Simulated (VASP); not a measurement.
# Gap, carriers and strain in PbO, part 11 of 11

Wanted: where the band edges of PbO lie, how heavy the carriers are and how strain moves the gap. The start is a cell from a database of measured crystal structures.

VASP 6.6.1, plane waves and PAW; the level of theory is named at each step.

So far, least gap on mesh and path (eV): step 3 (bands on a dense mesh) 1.24; step 16 (k-mesh 8×8×6, points per path segment 16, strain along x 0.5 %) 1.27; step 20 (k-mesh 8×8×6, points per path segment 16, strain along y 0.5 %) 1.27; step 22 (k-mesh 8×8×6, points per path segment 16, strain along z -0.5 %) 1.22; step 24 (k-mesh 8×8×6, points per path segment 16, strain along z 0.5 %) 1.26.

The database entry behind the starting cell differs from later determinations by our own check (an axis about 0.4 % long against later determinations), so it need not match the best structure at ambient conditions.

**27. Bands with HSE06**

This step: HSE06; plane waves and PAW (Pb_d, O) (VASP 6.6.1).

A quarter of screened exact exchange corrects much of the semilocal gap error; its cost forces a coarser mesh.

The input, INCAR:

```
SYSTEM = PbO
PREC = Accurate
ENCUT = 520
EDIFF = 1E-06
NELM = 100
ISMEAR = 0
SIGMA = 0.02
LREAL = .FALSE.
ALGO = Normal
LHFCALC = .TRUE.
AEXX = 0.25
GGA = PE
HFSCREEN = 0.2
LASPH = .TRUE.
NBANDS = 26
PRECFOCK = Fast
LORBIT = 11
LWAVE = .FALSE.
LCHARG = .FALSE.
KPAR = 4
ISIF = 2
```

The input, POSCAR:

```
PbO
1.0
    3.9900000000      0.0000000000      0.0000000000
    0.0000000000      3.9900000000      0.0000000000
    0.0000000000      0.0000000000      5.0100000000
Pb O
2 2
Direct
    0.0000000000      0.5000000000      0.2333557641
    0.5000000000      0.0000000000      0.7666442359
    0.0000000000      0.0000000000      0.0000000000
    0.5000000000      0.5000000000      0.0000000000
```

The input, KPOINTS:

```
Automatic mesh
0
Gamma
4 4 4
0 0 0
```

The input, KPOINTS_OPT:

```
Line mode
8
Line-mode
Reciprocal
  0.00000000   0.00000000   0.00000000 GAMMA
  0.00000000   0.50000000   0.00000000 X

  0.00000000   0.50000000   0.00000000 X
  0.50000000   0.50000000   0.00000000 M

  0.50000000   0.50000000   0.00000000 M
  0.00000000   0.00000000   0.00000000 GAMMA

  0.00000000   0.00000000   0.00000000 GAMMA
  0.00000000   0.00000000   0.50000000 Z

  0.00000000   0.00000000   0.50000000 Z
  0.00000000   0.50000000   0.50000000 R

  0.00000000   0.50000000   0.50000000 R
  0.50000000   0.50000000   0.50000000 A

  0.50000000   0.50000000   0.50000000 A
  0.00000000   0.00000000   0.50000000 Z

  0.00000000   0.50000000   0.00000000 X
  0.00000000   0.50000000   0.50000000 R

  0.50000000   0.50000000   0.00000000 M
  0.50000000   0.50000000   0.50000000 A
```

Potentials, in the order of the species: Pb_d and O (LDA family, release 64).

The run starts from files that an earlier step left in the folder.

Command:

```console
> mpirun -np 4 vasp_std
```

The log of the run:

```text
[banner, memory and clock lines left out]
running    4 mpi-ranks, on    1 nodes
 distrk:  each k-point on    1 cores,    4 groups
 distr:  one band on    1 cores,    1 groups

 POSCAR found type information on POSCAR PbO
 POSCAR found :  2 types and       4 ions
 [... a notice as in an earlier step ...]

 LDA part: xc-table for (Slater+PW92), standard interpolation
 found WAVECAR, reading the header
 POSCAR, INCAR and KPOINTS ok, starting setup
 FFT: planning ... GRIDC
 FFT: planning ... GRID_SOFT
 FFT: planning ... GRID
 reading WAVECAR
 the WAVECAR file was read successfully
 initial charge from wavefunction
 entering main loop
       N       E                     dE             d eps       ncg     rms          rms(c)
DAV:   1    -0.265900099989E+02   -0.26590E+02   -0.98751E-01  1166   0.107E+01    0.865E-01
DAV:   2    -0.265960834069E+02   -0.60734E-02   -0.12159E-01  1192   0.215E+00    0.517E-01
DAV:   3    -0.265951712245E+02    0.91218E-03   -0.20080E-02  1454   0.980E-01    0.366E-01
DAV:   4    -0.265942401088E+02    0.93112E-03   -0.11165E-03  1310   0.457E-01    0.201E-01
DAV:   5    -0.265939723536E+02    0.26776E-03   -0.92544E-04  1300   0.246E-01    0.944E-02
DAV:   6    -0.265939011310E+02    0.71223E-04   -0.66302E-05  1224   0.949E-02    0.557E-02
DAV:   7    -0.265938838638E+02    0.17267E-04   -0.41181E-05  1236   0.581E-02    0.348E-02
DAV:   8    -0.265938830992E+02    0.76463E-06   -0.10213E-05  1150   0.254E-02    0.211E-02
DAV:   9    -0.265938837148E+02   -0.61563E-06   -0.30747E-06   870   0.154E-02
   1 F= -.26593884E+02 E0= -.26593884E+02  d E =-.698985E-17
 Start KPOINTS_OPT (optional k-point list driver)
k-point batch [1-18\72]
       N       E                     dE             ncg
DAV:   1     0.413826798600E+04   -0.11981E+05      936
DAV:   2    -0.427981648987E+04   -0.84181E+04      954
DAV:   3    -0.545282048768E+04   -0.11730E+04     1152
DAV:   4    -0.554913260352E+04   -0.96312E+02     1116
DAV:   5    -0.555247756293E+04   -0.33450E+01     1296
DAV:   6    -0.555259473049E+04   -0.11717E+00     1328
DAV:   7    -0.555259837532E+04   -0.36448E-02     1360
DAV:   8    -0.555259852115E+04   -0.14583E-03     1248
DAV:   9    -0.555259852381E+04   -0.26578E-05      944
DAV:  10    -0.555259852396E+04   -0.14809E-06      856
[...]
k-point batch [55-72\72]
       N       E                     dE             ncg
DAV:   1     0.388370591091E+04   -0.17839E+05      936
DAV:   2    -0.439736405084E+04   -0.82811E+04      982
DAV:   3    -0.548330565317E+04   -0.10859E+04     1122
DAV:   4    -0.556134325355E+04   -0.78038E+02     1142
DAV:   5    -0.556378092412E+04   -0.24377E+01     1184
DAV:   6    -0.556386143480E+04   -0.80511E-01     1296
DAV:   7    -0.556386474175E+04   -0.33069E-02     1338
DAV:   8    -0.556386480887E+04   -0.67120E-04     1180
DAV:   9    -0.556386480975E+04   -0.87648E-06      836
```

Elapsed: 38 min, on 4 MPI ranks of AMD EPYC 7R43, shared host; peak memory 1.4 GiB.

Parts of OUTCAR (step 27):

```text
   k-points           NKPTS =     18   k-points in BZ     NKDIM =     64   number of bands    NBANDS=     26

   NELECT =      40.0000    total number of electrons

  exchange ACFDT corr.  =         0.00000000  see jH, gK, PRB 81, 115126

 E-fermi :   4.7211

 k-point     1 :       0.0000    0.0000    0.0000
  band No.  band energies     occupation
    ...
     16      -0.3862      2.00000
     17       2.3850      2.00000
     18       2.3967      2.00000
     19       2.3967      2.00000
     20       4.6100      2.00000
     21       7.8502      0.00000
     22      11.0193      0.00000
     23      11.3474      0.00000
     24      11.3474      0.00000
     25      12.3921      0.00000
    ...

  Total        0.3765700      0.3765700      0.7694057      0.0000000      0.0000000      0.0000000
  in kB        7.5643706      7.5643706     15.4554796      0.0000000      0.0000000      0.0000000
  external PRESSURE =      10.1947403 kB  Pullay stress =       0.0000000 kB

 POSITION                                       TOTAL-FORCE (eV/Angst)
 -----------------------------------------------------------------------------------
      0.00000      1.99500      1.16911        -0.000000      0.000000     -0.025369
      1.99500      0.00000      3.84089         0.000000      0.000000      0.025369
      0.00000      0.00000      0.00000        -0.000000      0.000000      0.000000
      1.99500      1.99500      0.00000         0.000000      0.000000      0.000000
 -----------------------------------------------------------------------------------
    total drift:                               -0.000000      0.000003     -0.000002

  FREE ENERGIE OF THE ION-ELECTRON SYSTEM (eV)
  ---------------------------------------------------
  free  energy   TOTEN  =       -26.5938837148 eV

  energy  without entropy=      -26.5938837148  energy(sigma->0) =      -26.59388371

[... 8 parts as in an earlier step ...]

[... 8 further parts left out ...]
```

The k-mesh is coarse for exact exchange; levels may shift by about 0.1 eV on a finer one.

This step gave:

- SCF cycles: 9
- free energy (TOTEN): -26.59 eV
- Fermi energy: 4.721 eV
- pressure: 1.019 GPa
- least gap on mesh and path: 2.015 eV
- least direct gap on mesh and path: 3.187 eV
- valence top at k: 0.07143, 0.07143, 0
- least direct gap at k: 0, 0, 0.1429

The electronic bands at the labelled points (eV, zero at the valence-band top; v1 is the highest filled band, c1 the lowest empty one):

```tsv
point	v4	v3	v2	v1	c1	c2	c3	c4
Γ	-2.23	-2.22	-2.22	-0.01	3.23	6.40	6.73	6.73
0.57 of the way	-3.05	-2.78	-2.50	-0.39	4.33	4.62	6.52	7.18
X	-3.66	-3.66	-1.84	-1.84	4.30	4.30	7.71	7.71
0.43 of the way	-2.73	-2.73	-1.74	-1.74	3.64	3.64	6.60	6.60
M	-1.75	-1.75	-1.53	-1.53	2.02	2.02	6.28	6.28
0.43 of the way	-3.21	-3.03	-1.72	-0.74	3.57	4.03	5.88	6.39
Γ	-2.23	-2.22	-2.22	-0.01	3.23	6.40	6.73	6.73
0.43 of the way	-2.25	-2.23	-2.23	-0.31	2.91	5.75	5.75	6.05
Z	-2.28	-2.24	-2.24	-1.16	2.75	4.99	4.99	5.09
0.57 of the way	-3.00	-2.79	-1.34	-1.14	3.09	4.17	5.84	7.94
R	-3.63	-3.63	-1.18	-1.18	3.95	3.95	7.44	7.44
0.57 of the way	-2.09	-2.09	-1.79	-1.79	4.45	4.45	5.42	5.42
A	-2.37	-2.37	-1.53	-1.53	4.35	4.35	5.78	5.78
0.57 of the way	-3.36	-1.83	-1.70	-1.21	3.20	4.46	4.72	8.03
Z	-2.28	-2.24	-2.24	-1.16	2.75	4.99	4.99	5.09
jump to X	-3.66	-3.66	-1.84	-1.84	4.30	4.30	7.71	7.71
0.43 of the way	-3.65	-3.65	-1.55	-1.55	4.16	4.16	7.70	7.70
R	-3.63	-3.63	-1.18	-1.18	3.95	3.95	7.44	7.44
jump to M	-1.75	-1.75	-1.53	-1.53	2.02	2.02	6.28	6.28
0.43 of the way	-2.00	-2.00	-1.53	-1.53	2.65	2.65	6.55	6.55
A	-2.37	-2.37	-1.53	-1.53	4.35	4.35	5.78	5.78
```

Of the projections kept (Pb, O), the largest for each band there; the rest of the weight can lie on other orbitals:

```tsv
point	v4	v3	v2	v1	c1	c2	c3	c4
Γ	O 0.93	O 0.90	O 0.90	O 0.56	Pb 0.83	Pb 0.95	Pb 0.68	Pb 0.68
X	O 0.81	O 0.81	O 0.58	O 0.58	Pb 0.63	Pb 0.63	Pb 0.59	Pb 0.59
M	Pb 0.61	Pb 0.61	O 0.97	O 0.97	Pb 0.84	Pb 0.84	Pb 0.89	Pb 0.89
Γ	O 0.93	O 0.90	O 0.90	O 0.56	Pb 0.83	Pb 0.95	Pb 0.68	Pb 0.68
Z	O 0.92	O 0.90	O 0.90	O 0.77	Pb 0.94	Pb 0.93	Pb 0.93	Pb 0.87
R	O 0.82	O 0.82	O 0.65	O 0.65	O 0.54	O 0.54	Pb 0.86	Pb 0.86
```

At this level the gap is 2.02 eV.

**28. Summary of results**

```json
{"gap, LDA": "1.24 eV", "gap with spin-orbit coupling": "1.22 eV", "gap, HSE06 without spin-orbit coupling": "2.02 eV", "electron masses, over edge bands and x, y, z, with spin-orbit coupling": "0.15 to 3.8 electron masses", "hole masses, over edge bands and x, y, z, with spin-orbit coupling": "1.4 to 2.6 electron masses", "mean electronic dielectric constant": "6.52"}
```

In words: In this P4/nmm structure, which need not be the stable phase, the LDA gap is 1.24 eV and indirect; the smallest direct gap is 2.17 eV. Spin-orbit coupling changes the gap by -0.02 eV. HSE06, on a coarser mesh, gives 2.02 eV, 0.77 eV more. The two step lengths give masses within 3752 % of each other, so some bands are far from parabolic or cross near the edge, and a single mass describes them poorly. An edge lies off the Cartesian axes of reciprocal space, where x, y and z need not be principal axes, so masses along them can mix longitudinal and transverse values. Stretching all axes by 0.5 % moves the gap by +77 meV. Where a small direct gap sets a mass, a semilocal functional that makes the gap too small makes the mass too light; phonons, excitons and temperature are left out.

[Lines on the potential files, build, host, timing and source positions are cut from VASP's logs without a mark.]

[Logs are printed without paths, hosts, clocks, repeated set-up lines and the standing remarks that a program may print on its own settings, such as how far it seeks lower states.]

[Hosts, paths, dates, database ids (printed as entryN), source tags and the programs' standing remarks are cut or masked in the printed files.]

[In band tables of VASP the shares of atoms and orbitals are scaled to a sum of 1 inside the atoms' spheres.]
